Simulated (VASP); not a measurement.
# TiRh3 (Pm-3m) in VASP: single point with PBEsol

Aim: the single point of TiRh3 with PBEsol.

Program: VASP 6.6.1. These are calculated values, not measurements. Logs are shortened: lines on timing, memory, paths and dates and some standing lists are left out, and cuts for length are marked.

## (1) The cell of the first run

Symmetry: Pm-3m, No. 221, cubic system. The conventional cell has a = 3.800 Å, b = 3.800 Å, c = 3.800 Å, α = 90.00°, β = 90.00°, γ = 90.00°. Within 3.5 Å of Ti (site symmetry m-3m) lie 12 Rh at 2.69 Å. Within 3.5 Å of Rh (site symmetry 4/mmm) lie 4 Ti at 2.69 Å and 8 Rh at 2.69 Å.

## (2) Single point, PBEsol

File INCAR:

```
  ALGO = Normal
  EDIFF = 1E-6
  ENCUT = 500
  GGA = PS
  GGA_COMPAT = F
  ISIF = 2
  ISMEAR = -1
  LASPH = T
  LCHARG = F
  LREAL = F
  LWAVE = F
  NBANDS = 36
  NELM = 120
  PREC = Accurate
  SIGMA = 0.05
```

File KPOINTS:

```
k-points
0
Gamma
  7 7 7
```

File POSCAR:

```
TiRh3
1.0
    3.8000650731      0.0000000000      0.0000000000
    0.0000000000      3.8000650731      0.0000000000
    0.0000000000      0.0000000000      3.8000650731
Ti Rh
1 3
Direct
    0.0000000000      0.0000000000      0.0000000000
    0.0000000000      0.5000000000      0.5000000000
    0.5000000000      0.0000000000      0.5000000000
    0.5000000000      0.5000000000      0.0000000000
```

Potentials or basis: VASP PAW PBE potentials, release 64 (Ti_sv, Rh_pv).

Run with:

```console
> cat potpaw_PBE.64/Ti_sv/POTCAR potpaw_PBE.64/Rh_pv/POTCAR > POTCAR
> mpirun -np 1 vasp_std > vasp.out
```

OUTCAR:

```text
EDIFF = 1E-6
   ENCUT = 500
   GGA = PS
   ISIF = 2
   ISMEAR = -1
   LASPH = T
   LREAL = F
   NELM = 120
   PREC = Accurate

 ion  position               nearest neighbor table
   1  0.000  0.000  0.000-   2 2.69   3 2.69   4 2.69   2 2.69   3 2.69   2 2.69   4 2.69   2 2.69
                             3 2.69   4 2.69   3 2.69   4 2.69
   2  0.000  0.500  0.500-   1 2.69   3 2.69   4 2.69   1 2.69   4 2.69   1 2.69   3 2.69   1 2.69
                             3 2.69   4 2.69   4 2.69   3 2.69
   3  0.500  0.000  0.500-   1 2.69   2 2.69   4 2.69   1 2.69   4 2.69   2 2.69   4 2.69   4 2.69
                             1 2.69   2 2.69   1 2.69   2 2.69
   4  0.500  0.500  0.000-   1 2.69   2 2.69   3 2.69   2 2.69   3 2.69   1 2.69   3 2.69   3 2.69
                             1 2.69   2 2.69   2 2.69   1 2.69

  LATTYP: Found a simple cubic cell.
 ALAT       =     3.8000650731

  Lattice vectors:

 A1 = (   3.8000650731,   0.0000000000,   0.0000000000)
 A2 = (   0.0000000000,   3.8000650731,   0.0000000000)
 A3 = (   0.0000000000,   0.0000000000,   3.8000650731)

Analysis of symmetry for initial positions (statically):
=====================================================================
 Subroutine PRICEL returns:
 Original cell was already a primitive cell.

 Routine SETGRP: Setting up the symmetry group for a
 simple cubic supercell.

 Subroutine GETGRP returns: Found 48 space group operations
 (whereof 48 operations were pure point group operations)
 out of a pool of 48 trial point group operations.

The static configuration has the point symmetry O_h .

Analysis of symmetry for dynamics (positions and initial velocities):
=====================================================================
 Subroutine PRICEL returns:
 Original cell was already a primitive cell.

 Routine SETGRP: Setting up the symmetry group for a
 simple cubic supercell.

 Subroutine GETGRP returns: Found 48 space group operations
 (whereof 48 operations were pure point group operations)
 out of a pool of 48 trial point group operations.

The dynamic configuration has the point symmetry O_h .

 Subroutine INISYM returns: Found 48 space group operations
 (whereof 48 operations are pure point group operations),
 and found     1 'primitive' translations

----------------------------------------------------------------------------------------

[... 89 lines left out ...]
   ENCUT  =  500.0 eV  36.75 Ry    6.06 a.u.   6.93  6.93  6.93*2*pi/ulx,y,z
   NELM   =    120;   NELMIN=  2; NELMDL= -5     # of ELM steps
   EDIFF  = 0.1E-05   stopping-criterion for ELM
   LREAL  =      F    real-space projection
   EDIFFG = 0.1E-04   stopping-criterion for IOM
   NSW    =      0    number of steps for IOM
   IBRION =     -1    ionic relax: 0-MD 1-quasi-New 2-CG
   NFREE  =      0    steps in history (QN), initial steepest desc. (CG)
   ISIF   =      2    stress and relaxation
   ISYM   =      2    0-nonsym 1-usesym 2-fastsym
   POTIM  = 0.5000    time-step for ionic-motion
   TEBEG  =    0.0;   TEEND  =   0.0 temperature during run
   PSTRESS=    0.0 pullay stress
   NELECT =      57.0000    total number of electrons
   NUPDOWN=      -1.0000    fix difference up-down
   EMIN   =  10.00;   EMAX   =-10.00  energy-range for DOS
   EFERMI =   0.00;   METHOD = LEGACY
   ISMEAR =    -1;   SIGMA  =   0.05  broadening in eV -4-tet -1-fermi 0-gaus
   EFERMI_NEDOS =   21; number of points for ismear=-14 and -15
   IALGO  =     38    algorithm
   IMIX   =      4    mixing-type and parameters
     AMIX     =   0.40;   BMIX     =  1.00
     AMIX_MAG =   1.60;   BMIX_MAG =  1.00
  volume/ion in A,a.u.               =      13.72        92.58
  Fermi-wavevector in a.u.,A,eV,Ry     =   1.657965  3.133100 37.400357  2.748849
  Thomas-Fermi vector in A             =   2.745627
   LORBIT       =      0    0 simple, 1 ext, 2 COOP (PROOUT), +10 PAW based schemes
   GGA     = PS    functional components
   LHFCALC =     F    Hartree Fock is set to
   AEXX    =    0.0000 exact exchange contribution
   IVDW    =     0    specifies the selected vdW correction
   LEPSILON=     F    determine dielectric tensor
   LRPA    =     F    only Hartree local field effects (RPA)
 non-spin polarized calculation
  energy-cutoff  :      500.00
  volume of cell :       54.87
 maximum number of plane-waves:      1406
 NGX is ok and might be reduce to    28
   NGX = 13   NGY = 13   NGZ = 13

 number of electron      57.0000053 magnetization

 Free energy of the ion-electron system (eV)
  ---------------------------------------------------
  ext. energy  EPLUGINS =         0.00000000
  ---------------------------------------------------
  free energy    TOTEN  =       -35.31339164 eV

  energy without entropy =      -35.28110395  energy(sigma->0) =      -35.29724779

 E-fermi :  11.3385     XC(G=0): -13.8776

 val. band max:       11.3282392862   @ k =   0.4286   0.2857   0.0000
 cond. band min:      11.3420438438   @ k =   0.2857   0.1429   0.0000
 fundamental gap:      0.0138045576
 Fermi energy:        11.3384700196

 k-point     1 :       0.0000    0.0000    0.0000
  band No.  band energies     occupation
      1     -45.3211      2.00000
      2     -35.1699      2.00000
      3     -35.1699      2.00000
      4     -35.1699      2.00000
      5     -34.8627      2.00000
      6     -34.8627      2.00000
[... 769 lines left out ...]
     35      14.5740      0.00000
     36      14.6299      0.00000

------------------------ aborting loop because EDIFF is reached ----------------------------------------

  FORCE on cell =-STRESS in cart. coord.  units (eV):
  Direction    XX          YY          ZZ          XY          YZ          ZX
  --------------------------------------------------------------------------------------
  -------------------------------------------------------------------------------------
  Total        0.0079522      0.0079522      0.0079522     -0.0000000      0.0000000     -0.0000000
  in kB        0.2321809      0.2321809      0.2321809     -0.0000000      0.0000000     -0.0000000
  external PRESSURE =       0.2321809 kB  Pullay stress =       0.0000000 kB

 VOLUME and BASIS-vectors are now :
 -----------------------------------------------------------------------------
  energy-cutoff  :      500.00
  volume of cell :       54.87
      direct lattice vectors                 reciprocal lattice vectors
     3.800065073  0.000000000  0.000000000     0.263153388  0.000000000  0.000000000
     0.000000000  3.800065073  0.000000000     0.000000000  0.263153388  0.000000000
     0.000000000  0.000000000  3.800065073     0.000000000  0.000000000  0.263153388

 POSITION                                       TOTAL-FORCE (eV/Angst)
 -----------------------------------------------------------------------------------
      0.00000      0.00000      0.00000         0.000000      0.000000      0.000000
      0.00000      1.90003      1.90003         0.000000      0.000000      0.000000
      1.90003      0.00000      1.90003         0.000000      0.000000      0.000000
      1.90003      1.90003      0.00000         0.000000      0.000000      0.000000
 -----------------------------------------------------------------------------------
    total drift:                                0.000000      0.000000      0.000000

  FREE ENERGIE OF THE ION-ELECTRON SYSTEM (eV)
  ---------------------------------------------------
  free  energy   TOTEN  =       -35.3133916351 eV

  energy  without entropy=      -35.2811039532  energy(sigma->0) =      -35.29724779
```

Run time: 50 s. Hardware: 1 thread of Intel Xeon (Emerald Rapids), shared host; peak memory 0.17 GiB.

Results:

| Item | Value |
| --- | --- |
| Free energy | -35.3134 eV |
| Pressure | 0.0 GPa |
| Band gap on the k mesh | zero (an odd number of electrons rules out a gap without spin polarisation) |

Levels at points of the mesh, in eV from the Fermi level:
```csv
k point,band 24,band 25,band 26,band 27,band 28,band 29,band 30,band 31,band 32,band 33
"(0.00, 0.00, 0.00)",-0.18,-0.18,0.89,1.37,1.37,1.37,2.76,2.76,3.43,3.43
```

Caveat: the PAW data sets were made with another functional, which shifts forces and pressure a little.
